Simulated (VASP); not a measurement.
# NaAl15HO24 (a cell with a defect) in VASP: a series of runs

NaAl15HO24 (a cell with a defect) is run at these levels: PBE; tasks: single point.

Everything below comes from runs of VASP 6.6.1. Logs are shortened: lines on timing, memory, paths and dates and some standing lists are left out, and cuts for length are marked.

### Step 1. The cell of the first run

The cell holds a defect, 41 atoms: a = 5.181 Å, b = 10.361 Å, c = 10.361 Å, α = 55.29°, β = 55.29°, γ = 55.29°.

### Step 2. Single point, PBE

Input file INCAR:

```
ALGO = Normal
EDIFF = 1E-6
ENCUT = 520
GGA = PE
GGA_COMPAT = F
ISIF = 2
ISMEAR = -1
LASPH = T
LCHARG = T
LELF = T
LREAL = Auto
LVHAR = T
LWAVE = F
NBANDS = 124
NELECT = 198.0
NELM = 120
PREC = Accurate
SIGMA = 0.01
```

Input file KPOINTS:

```
Automatic mesh
0
Gamma
  1 1 1
  0.25 0.25 0.25
```

Input file POSCAR:

```
NaAl15HO24
1.0
    2.4039417622      1.3879164235      4.3742070937
   -4.8078835245      2.7758328471      8.7484141875
    0.0000000000     -5.5516656942      8.7484141875
Al Na O H
15 1 24 1
Direct
    0.6813624059      0.3371870410      0.3262714106
    0.1454903657      0.0779836284      0.0753868558
    0.3518505348      0.1777181363      0.1726688617
    0.6456854139      0.3251666606      0.8258139822
    0.8435388545      0.4295488147      0.9306672919
    0.1311629976      0.0650261656      0.5869210981
    0.3669150387      0.1678102277      0.6784351356
    0.6501669586      0.8258060784      0.3251061071
    0.8605974194      0.9233805984      0.4293243232
    0.1426301682      0.5744203283      0.0832702048
    0.3416226953      0.6810385932      0.1783938406
    0.6480018752      0.8209737301      0.8279930389
    0.8505077365      0.9230878334      0.9326070255
    0.1592863546      0.5686981287      0.5755825693
    0.3524197485      0.6706861258      0.6832562519
    0.8649010902      0.4383336196      0.4366421086
    0.4407215410      0.0333661520      0.3774960418
    0.9461651751      0.1266203411      0.2798511285
    0.0773754885      0.3736139644      0.2104894480
    0.7516072135      0.2222872149      0.0275828416
    0.3156693681      0.2592146369      0.4602343567
    0.5601505047      0.4725299720      0.1289059458
    0.4458389042      0.0275593167      0.8783811726
    0.9480932831      0.1244866774      0.7769298840
    0.0564045202      0.3715828462      0.7176754569
    0.7568759844      0.2075767908      0.5358650307
    0.2478876804      0.2768931531      0.9718245443
    0.5056419535      0.4770069938      0.6529760045
    0.4154316040      0.5329373339      0.3765659858
    0.9467086657      0.6547621988      0.2535921446
    0.0560961529      0.8826844855      0.2239175774
    0.7453577847      0.7241521144      0.0307357945
    0.2532648443      0.7795884581      0.4741725698
    0.5556391532      0.9777485351      0.1254671998
    0.4424120131      0.5293857001      0.8826673874
    0.9264356351      0.6273472106      0.7837341853
    0.0533843505      0.8692747809      0.7280284802
    0.7506382690      0.7223992000      0.5294154152
    0.2537777633      0.7851252892      0.9658491048
    0.5551516394      0.9644970528      0.6306516032
    0.4235448959      0.2025463667      0.3810050911
```

Potentials or basis: VASP PAW PBE potentials, release 64 (Al, Na_pv, O, H).

Run with:

```sh
cat potpaw_PBE.64/Al/POTCAR potpaw_PBE.64/Na_pv/POTCAR potpaw_PBE.64/O/POTCAR potpaw_PBE.64/H/POTCAR > POTCAR
mpirun -np 1 vasp_std > vasp.out
```

OUTCAR:

```text
EDIFF = 1E-6
   ENCUT = 520
   GGA = PE
   ISIF = 2
   ISMEAR = -1
   LASPH = T
   LREAL = Auto
   NELECT = 198.0
   NELM = 120
   PREC = Accurate

 ion  position               nearest neighbor table
   1  0.681  0.337  0.326-  19 1.83  29 1.87  21 1.91  26 1.93  22 1.93  18 1.98  41 2.10  16 2.65
                             3 2.74  11 2.80   7 2.87  10 3.30   5 3.31
   2  0.145  0.078  0.075-  31 1.84  20 1.86  23 1.88  27 1.94  18 1.99  34 2.00   3 2.63   5 2.82
                            13 2.82   9 2.83  11 3.25   7 3.25   3 3.26
   3  0.352  0.178  0.173-  19 1.81  20 1.87  17 1.91  34 1.93  18 1.97  27 1.97   2 2.63   1 2.74
                             4 2.78   8 2.83   2 3.26  10 3.27   6 3.36
   4  0.646  0.325  0.826-  28 1.78  27 1.88  24 1.90  25 1.96  20 1.98  35 2.03   5 2.70  15 2.77
                             3 2.78   7 2.89   5 3.27  13 3.28
   5  0.844  0.430  0.931-  36 1.85  22 1.85  27 1.88  35 1.94  20 2.00  25 2.10   4 2.70  10 2.81
                             2 2.82  14 2.84  12 3.20   4 3.27   1 3.31
   6  0.131  0.065  0.587-  26 1.80  37 1.82  17 1.91  24 1.94  40 2.03  41 2.05  21 2.11   7 2.73
                            13 2.76   9 2.91  16 2.97   7 3.13  15 3.21   3 3.36
   7  0.367  0.168  0.678-  26 1.81  23 1.85  25 1.89  40 1.98  24 2.00  21 2.01   6 2.73  12 2.78
                             1 2.87   4 2.89   6 3.13   2 3.25  14 3.27
   8  0.650  0.826  0.325-  30 1.77  33 1.87  34 1.89  38 1.98  31 2.02  17 2.02   9 2.69  11 2.77
                             3 2.83  15 2.87  13 3.22   9 3.23
   9  0.861  0.923  0.429-  33 1.85  40 1.88  18 1.90  31 1.95  38 1.99  17 2.03   8 2.69   2 2.83
                            14 2.84   6 2.91   8 3.23  12 3.25
  10  0.143  0.574  0.083-  19 1.83  30 1.87  35 1.89  32 1.90  22 2.00  39 2.05  11 2.64  13 2.80
                             5 2.81  16 2.81   3 3.27  15 3.28  11 3.28   1 3.30
  11  0.342  0.681  0.178-  29 1.83  30 1.86  32 1.89  31 1.89  22 2.01  39 2.02  10 2.64   8 2.77
                             1 2.80  12 2.80  14 3.25   2 3.25  10 3.28
  12  0.648  0.821  0.828-  39 1.81  36 1.82  40 1.86  37 1.97  32 1.98  23 2.01  13 2.69   7 2.78
                            11 2.80  15 2.82   5 3.20   9 3.25  13 3.25
  13  0.851  0.923  0.933-  39 1.84  34 1.86  24 1.91  32 1.96  23 1.99  37 2.01  12 2.69   6 2.76
                            10 2.80   2 2.82   8 3.22  12 3.25   4 3.28
  14  0.159  0.569  0.576-  29 1.83  25 1.88  28 1.90  38 1.92  33 2.03  36 2.04  15 2.68  16 2.80
                             9 2.84   5 2.84  11 3.25   7 3.27  15 3.29
  15  0.352  0.671  0.683-  28 1.84  37 1.87  35 1.87  38 1.90  33 2.01  36 2.03  14 2.68   4 2.77
                            12 2.82   8 2.87   6 3.21  10 3.28  14 3.29
  16  0.865  0.438  0.437-  28 2.02  30 2.03  21 2.04  29 2.26  26 2.27  19 2.27   1 2.65  14 2.80
                            10 2.81   6 2.97
  17  0.441  0.033  0.377-   6 1.91   3 1.91   8 2.02   9 2.03
  18  0.946  0.127  0.280-   9 1.90   3 1.97   1 1.98   2 1.99
  19  0.077  0.374  0.210-   3 1.81  10 1.83   1 1.83  16 2.27
  20  0.752  0.222  0.028-   2 1.86   3 1.87   4 1.98   5 2.00
  21  0.316  0.259  0.460-  41 0.99   1 1.91   7 2.01  16 2.04   6 2.11
  22  0.560  0.473  0.129-   5 1.85   1 1.93  10 2.00  11 2.01
  23  0.446  0.028  0.878-   7 1.85   2 1.88  13 1.99  12 2.01
  24  0.948  0.124  0.777-   4 1.90  13 1.91   6 1.94   7 2.00
  25  0.056  0.372  0.718-  14 1.88   7 1.89   4 1.96   5 2.10
  26  0.757  0.208  0.536-   6 1.80   7 1.81   1 1.93  16 2.27
  27  0.248  0.277  0.972-   4 1.88   5 1.88   2 1.94   3 1.97
[... 11 lines left out ...]
  39  0.254  0.785  0.966-  12 1.81  13 1.84  11 2.02  10 2.05
  40  0.555  0.964  0.631-  12 1.86   9 1.88   7 1.98   6 2.03
  41  0.424  0.203  0.381-  21 0.99   6 2.05   1 2.10

  LATTYP: Found a base centered monoclinic cell.
 ALAT       =    14.1357249094
 B/A-ratio  =     0.6802457681
 C/A-ratio  =     0.3664920514
 COS(beta)  =    -0.1016821369

  Lattice vectors:

 A1 = (   7.2118252867,  -1.3879164236,  -4.3742070938)
 A2 = (   2.4039417622,   6.9395821177,  -4.3742070938)
 A3 = (   2.4039417622,   1.3879164235,   4.3742070937)

Analysis of symmetry for initial positions (statically):
=====================================================================
 Subroutine PRICEL returns:
 Original cell was already a primitive cell.

 Routine SETGRP: Setting up the symmetry group for a
 base centered monoclinic supercell.

 Subroutine GETGRP returns: Found  1 space group operations
 (whereof  1 operations were pure point group operations)
 out of a pool of  4 trial point group operations.

The static configuration has the point symmetry C_1 .

Analysis of symmetry for dynamics (positions and initial velocities):
=====================================================================
 Subroutine PRICEL returns:
 Original cell was already a primitive cell.

 Routine SETGRP: Setting up the symmetry group for a
[... 115 lines left out ...]
 KPOINTS: Automatic mesh

Automatic generation of k-mesh.
 Grid dimensions read from file:
 generate k-points for:    1    1    1

 Generating k-lattice:

  Cartesian coordinates                     Fractional coordinates (reciprocal lattice)
     0.207991728  0.120084080  0.076204287     1.000000000  0.000000000  0.000000000
    -0.103995864  0.060042040  0.038102144     0.000000000  1.000000000 -0.000000000
    -0.000000000 -0.120084080  0.038102144    -0.000000000 -0.000000000  1.000000000

  Length of vectors
     0.251967931  0.125983966  0.125983966

  Shift w.r.t. Gamma in fractional coordinates (k-lattice)
     0.250000000  0.250000000  0.250000000

 Subroutine IBZKPT returns following result:
 ===========================================

 Found      1 irreducible k-points:

 Following reciprocal coordinates:
            Coordinates               Weight
  0.250000  0.250000  0.250000      2.000000
   k-points           NKPTS =      1   k-points in BZ     NKDIM =      1   number of bands    NBANDS=    124
   number of dos      NEDOS =    301   number of ions     NIONS =     41
   total plane-waves  NPLWV = 256000
   dimension x,y,z NGX =    40 NGY =   80 NGZ =   80
   dimension x,y,z NGXF=    80 NGYF=  160 NGZF=  160
   ions per type =              15   1  24   1
   NGX,Y,Z   is equivalent  to a cutoff of  12.84, 12.84, 12.84 a.u.
   NGXF,Y,Z  is equivalent  to a cutoff of  25.67, 25.67, 25.67 a.u.
 SYSTEM =  unknown system
   PREC   = accura    normal or accurate (medium, high low for compatibility)
   ISTART =      0    job   : 0-new  1-cont  2-samecut
   ICHARG =      2    charge: 1-file 2-atom 10-const
   ISPIN  =      1    spin polarized calculation?
   LNONCOLLINEAR =      F non collinear calculations
   LSORBIT =      F    spin-orbit coupling
   LASPH  =      T    aspherical Exc in radial PAW
   ENCUT  =  520.0 eV  38.22 Ry    6.18 a.u.   9.63 19.27 19.27*2*pi/ulx,y,z
   NELM   =    120;   NELMIN=  2; NELMDL= -5     # of ELM steps
   EDIFF  = 0.1E-05   stopping-criterion for ELM
   LREAL  =      T    real-space projection
   EDIFFG = 0.1E-04   stopping-criterion for IOM
   NSW    =      0    number of steps for IOM
   IBRION =     -1    ionic relax: 0-MD 1-quasi-New 2-CG
   NFREE  =      0    steps in history (QN), initial steepest desc. (CG)
   ISIF   =      2    stress and relaxation
   ISYM   =      2    0-nonsym 1-usesym 2-fastsym
   POTIM  = 0.5000    time-step for ionic-motion
   TEBEG  =    0.0;   TEEND  =   0.0 temperature during run
   PSTRESS=    0.0 pullay stress
   NELECT =     198.0000    total number of electrons
   NUPDOWN=      -1.0000    fix difference up-down
   EMIN   =  10.00;   EMAX   =-10.00  energy-range for DOS
   EFERMI =   0.00;   METHOD = LEGACY
   ISMEAR =    -1;   SIGMA  =   0.01  broadening in eV -4-tet -1-fermi 0-gaus
   EFERMI_NEDOS =   21; number of points for ismear=-14 and -15
   IALGO  =     38    algorithm
   IMIX   =      4    mixing-type and parameters
     AMIX     =   0.40;   BMIX     =  1.00
     AMIX_MAG =   1.60;   BMIX_MAG =  1.00
  volume/ion in A,a.u.               =       8.54        57.65
  Fermi-wavevector in a.u.,A,eV,Ry     =   1.353622  2.557974 24.929839  1.832291
  Thomas-Fermi vector in A             =   2.480862
   LORBIT       =      0    0 simple, 1 ext, 2 COOP (PROOUT), +10 PAW based schemes
   GGA     = PE    functional components
   LHFCALC =     F    Hartree Fock is set to
   AEXX    =    0.0000 exact exchange contribution
   IVDW    =     0    specifies the selected vdW correction
   LEPSILON=     F    determine dielectric tensor
   LRPA    =     F    only Hartree local field effects (RPA)
 non-spin polarized calculation
  energy-cutoff  :      520.00
  volume of cell :      350.27
 maximum number of plane-waves:      9444
 NGX is ok and might be reduce to    40
   NGX = 19   NGY = 39   NGZ = 39

 number of electron     198.0000002 magnetization

 Free energy of the ion-electron system (eV)
  ---------------------------------------------------
  ext. energy  EPLUGINS =         0.00000000
  ---------------------------------------------------
  free energy    TOTEN  =      -287.30234219 eV

  energy without entropy =     -287.30234219  energy(sigma->0) =     -287.30234219

 E-fermi :   6.3784     XC(G=0): -11.5609

 val. band max:        6.1011616929   @ k =   0.2500   0.2500   0.2500
 cond. band min:      12.3132898593   @ k =   0.2500   0.2500   0.2500
 fundamental gap:      6.2121281664
 Fermi energy:         6.3783712095

 k-point     1 :       0.2500    0.2500    0.2500
  band No.  band energies     occupation
      1     -14.3020      2.00000
      2     -13.9292      2.00000
      3     -13.8883      2.00000
      4     -13.5270      2.00000
      5     -12.9948      2.00000
      6     -12.4247      2.00000
[... 103 lines left out ...]
    110      15.5159      0.00000
    111      15.6073      0.00000
 [bands above 111 left out]

------------------------ aborting loop because EDIFF is reached ----------------------------------------

  FORCE on cell =-STRESS in cart. coord.  units (eV):
  Direction    XX          YY          ZZ          XY          YZ          ZX
  --------------------------------------------------------------------------------------
  -------------------------------------------------------------------------------------
  Total       25.5444034     28.0820092     24.1767793     -0.8131090      2.7217538     -0.0674486
  in kB      116.8445624    128.4520146    110.5888111     -3.7193027     12.4497773     -0.3085216
  external PRESSURE =     118.6284627 kB  Pullay stress =       0.0000000 kB

 VOLUME and BASIS-vectors are now :
 -----------------------------------------------------------------------------
  energy-cutoff  :      520.00
  volume of cell :      350.27
      direct lattice vectors                 reciprocal lattice vectors
     2.403941762  1.387916424  4.374207094     0.207991728  0.120084080  0.076204287
    -4.807883525  2.775832847  8.748414187    -0.103995864  0.060042040  0.038102144
     0.000000000 -5.551665694  8.748414187    -0.000000000 -0.120084080  0.038102144

 POSITION                                       TOTAL-FORCE (eV/Angst)
 -----------------------------------------------------------------------------------
      0.01680      0.07030      8.78463        -0.014767      0.003927     -0.002450
     -0.02519     -0.00012      1.97815         0.006500      0.012504     -0.015537
     -0.00862      0.02306      4.60440         0.002809      0.007235      0.006071
     -0.01117     -2.78588     12.89362         0.011833     -0.001726     -0.016036
     -0.03740     -2.80364     15.58955         0.002178      0.005639      0.011987
      0.00267     -2.89584      6.27724         0.000737     -0.000652     -0.000283
[... 33 lines left out ...]
     -3.30264     -0.05338     16.38337         0.002301      0.015478     -0.014018
      0.04436     -0.96513      6.95782         0.027976      0.042238     -0.071393
 -----------------------------------------------------------------------------------
    total drift:                               -0.001404      0.001776      0.003494

  FREE ENERGIE OF THE ION-ELECTRON SYSTEM (eV)
  ---------------------------------------------------
  free  energy   TOTEN  =      -287.3023421938 eV

  energy  without entropy=     -287.3023421938  energy(sigma->0) =     -287.30234219
```

Wall time 3.8 min (1 thread of Intel Xeon Platinum 8488C (Sapphire Rapids), shared host); peak memory 0.57 GiB.

What came out:

```
Free energy   : -287.3023 eV
Largest force : 0.097 eV/Å
```

Forces in eV/Å, atoms in the order of the input:
```
Al  -0.015  0.004 -0.002
Al   0.006  0.013 -0.016
Al   0.003  0.007  0.006
Al   0.012 -0.002 -0.016
Al   0.002  0.006  0.012
Al   0.001 -0.001  0.000
Al  -0.032 -0.006 -0.004
Al  -0.007 -0.012 -0.014
Al   0.006  0.004  0.007
Al  -0.003 -0.007 -0.006
Al   0.010  0.003  0.013
Al  -0.002 -0.003 -0.004
Al  -0.004 -0.006  0.013
Al  -0.001  0.007  0.001
Al  -0.002 -0.002  0.011
Na   0.007 -0.009 -0.006
O   -0.001 -0.005  0.003
O   -0.013 -0.022 -0.001
O    0.010  0.006 -0.009
O    0.003 -0.005 -0.001
O    0.018 -0.036  0.089
O    0.010 -0.001  0.011
O    0.002  0.001  0.004
O    0.000 -0.007  0.006
O    0.001 -0.007  0.004
O    0.024  0.010 -0.017
O   -0.002  0.002  0.002
O   -0.023 -0.045  0.000
O   -0.010  0.005 -0.008
O   -0.021  0.041  0.006
O    0.004 -0.002  0.001
O   -0.002 -0.007 -0.001
O   -0.009  0.002  0.003
O    0.001  0.000  0.003
O   -0.005  0.002 -0.004
O    0.002  0.004 -0.001
O    0.001  0.010 -0.001
O    0.001 -0.004  0.001
O   -0.001  0.003  0.001
O    0.002  0.015 -0.014
H    0.028  0.042 -0.071
```

Caveat: the k points lie up to 1.22 Å⁻¹ apart; the cell carries a net charge on a neutralising background, which shifts energy and pressure; the cell is charged against a uniform background, so pressure and absolute levels hang on convention.

### Step 3. Single point, PBE

Input file INCAR:

```
SYSTEM = NaAl15HO24
  ALGO = Normal
  EDIFF = 1E-6
  ENCUT = 520
  GGA = PE
  GGA_COMPAT = .FALSE.
  ISIF = 2
  ISMEAR = -1
  LASPH = .TRUE.
  LCHARG = .FALSE.
  LREAL = Auto
  LWAVE = .FALSE.
  NBANDS = 124
  NELECT = 196.0
  NELM = 120
  PREC = Accurate
  SIGMA = 0.01
```

KPOINTS is that of step 2.

Input file POSCAR:

```
NaAl15HO24
1.0
    2.4039417622      1.3879164235      4.3742070937
   -4.8078835245      2.7758328471      8.7484141875
    0.0000000000     -5.5516656942      8.7484141875
Al Na O H
15 1 24 1
Direct
    0.6800555673      0.3356595284      0.3246060265
    0.1488431779      0.0753525716      0.0740468542
    0.3530803153      0.1758634880      0.1745543450
    0.6498280615      0.3192515673      0.8296931607
    0.8441114985      0.4249365468      0.9342905423
    0.1336241982      0.0638109157      0.5864788121
    0.3637610177      0.1662518622      0.6784329492
    0.6424394373      0.8312606616      0.3255018319
    0.8613707853      0.9245328497      0.4280240659
    0.1513715501      0.5712224100      0.0789896141
    0.3490869982      0.6820960272      0.1767712794
    0.6512235660      0.8224241542      0.8265551951
    0.8476675692      0.9244783755      0.9320599764
    0.1467119200      0.5708348510      0.5747670597
    0.3554216507      0.6734564264      0.6814603924
    0.8595652043      0.4419194429      0.4380068902
    0.4418623180      0.0315388439      0.3778421617
    0.9459555841      0.1277307172      0.2810095794
    0.0759517870      0.3741030438      0.2095769091
    0.7524864020      0.2213117114      0.0287002267
    0.3121774494      0.2593955022      0.4597668504
    0.5577004606      0.4735917425      0.1285446610
    0.4473013012      0.0249062995      0.8776627599
    0.9473580116      0.1229302344      0.7771114813
    0.0538835132      0.3709378319      0.7151192743
    0.7556765785      0.2072016549      0.5354942440
    0.2489154997      0.2754777841      0.9713441425
    0.4872069980      0.4748881457      0.6598286296
    0.4118475050      0.5325062289      0.3763461805
    0.9484333293      0.6589166362      0.2493202718
    0.0577108721      0.8817145930      0.2234521517
    0.7504646121      0.7220901944      0.0311828623
    0.2520698988      0.7766685797      0.4752791658
    0.5551858562      0.9770754783      0.1253045335
    0.4494840799      0.5271146845      0.8794815857
    0.9279980514      0.6229928832      0.7844002635
    0.0548295267      0.8673474232      0.7286364544
    0.7499901003      0.7200465005      0.5275841503
    0.2530050499      0.7806703631      0.9669369761
    0.5554470099      0.9617452088      0.6315425388
    0.4153764335      0.2054673406      0.3787903679
```

Potentials or basis: VASP PAW PBE potentials, release 64 (Al, Na_pv, O, H).

Run with:

```sh
cat potpaw_PBE.64/Al/POTCAR potpaw_PBE.64/Na_pv/POTCAR potpaw_PBE.64/O/POTCAR potpaw_PBE.64/H/POTCAR > POTCAR
mpirun -np 1 vasp_std > vasp.out
```

Wall time 8.2 min (1 thread of Intel Xeon Platinum 8488C (Sapphire Rapids), shared host); peak memory 0.56 GiB.

It converged, with:

| Quantity | Value |
| --- | --- |
| Free energy | -298.9066 eV |
| Largest force | 0.063 eV/Å |

Forces on the atoms (eV/Å):
```
Al  -0.012 -0.005  0.002
Al   0.002  0.005 -0.013
Al   0.009  0.007  0.007
Al   0.008  0.000 -0.012
Al   0.008  0.001  0.006
Al  -0.007 -0.014 -0.002
Al  -0.013  0.008 -0.002
Al  -0.001 -0.004 -0.011
Al   0.007  0.002  0.007
Al  -0.001 -0.006 -0.007
Al   0.004  0.007  0.017
Al   0.006 -0.006 -0.008
Al  -0.002 -0.001  0.010
Al   0.005  0.002 -0.007
Al  -0.005  0.000  0.014
Na  -0.001 -0.005 -0.015
O   -0.010 -0.004  0.009
O    0.003 -0.008 -0.008
O   -0.001  0.012  0.004
O    0.001 -0.006 -0.001
O    0.030 -0.025  0.049
O    0.003 -0.002  0.003
O    0.000 -0.001  0.004
O    0.000 -0.003  0.001
O   -0.004 -0.001  0.006
O    0.006  0.003 -0.007
O    0.001  0.001  0.001
O   -0.022 -0.027  0.005
O   -0.009  0.000  0.000
O   -0.014  0.031  0.001
O    0.004  0.001 -0.002
O    0.003  0.002 -0.001
O   -0.007  0.002  0.002
O   -0.002 -0.003  0.001
O   -0.005 -0.001 -0.002
O   -0.001  0.005  0.001
O    0.000 -0.001 -0.005
O    0.000 -0.001  0.001
O    0.002 -0.004  0.002
O    0.001  0.010 -0.006
H    0.013  0.029 -0.047
```

Levels at points of the mesh, in eV from the Fermi level:
```
           k point  band 94  band 95  band 96  band 97  band 98  band 99  band 100  band 101  band 102  band 103
(0.25, 0.25, 0.25)    -0.42    -0.32    -0.23    -0.13    -0.02     0.02      6.74      8.80      9.11      9.20
```

Caveat: the k points lie up to 1.22 Å⁻¹ apart; the cell carries a net charge on a neutralising background, which shifts energy and pressure; the cell is charged against a uniform background, so pressure and absolute levels hang on convention.
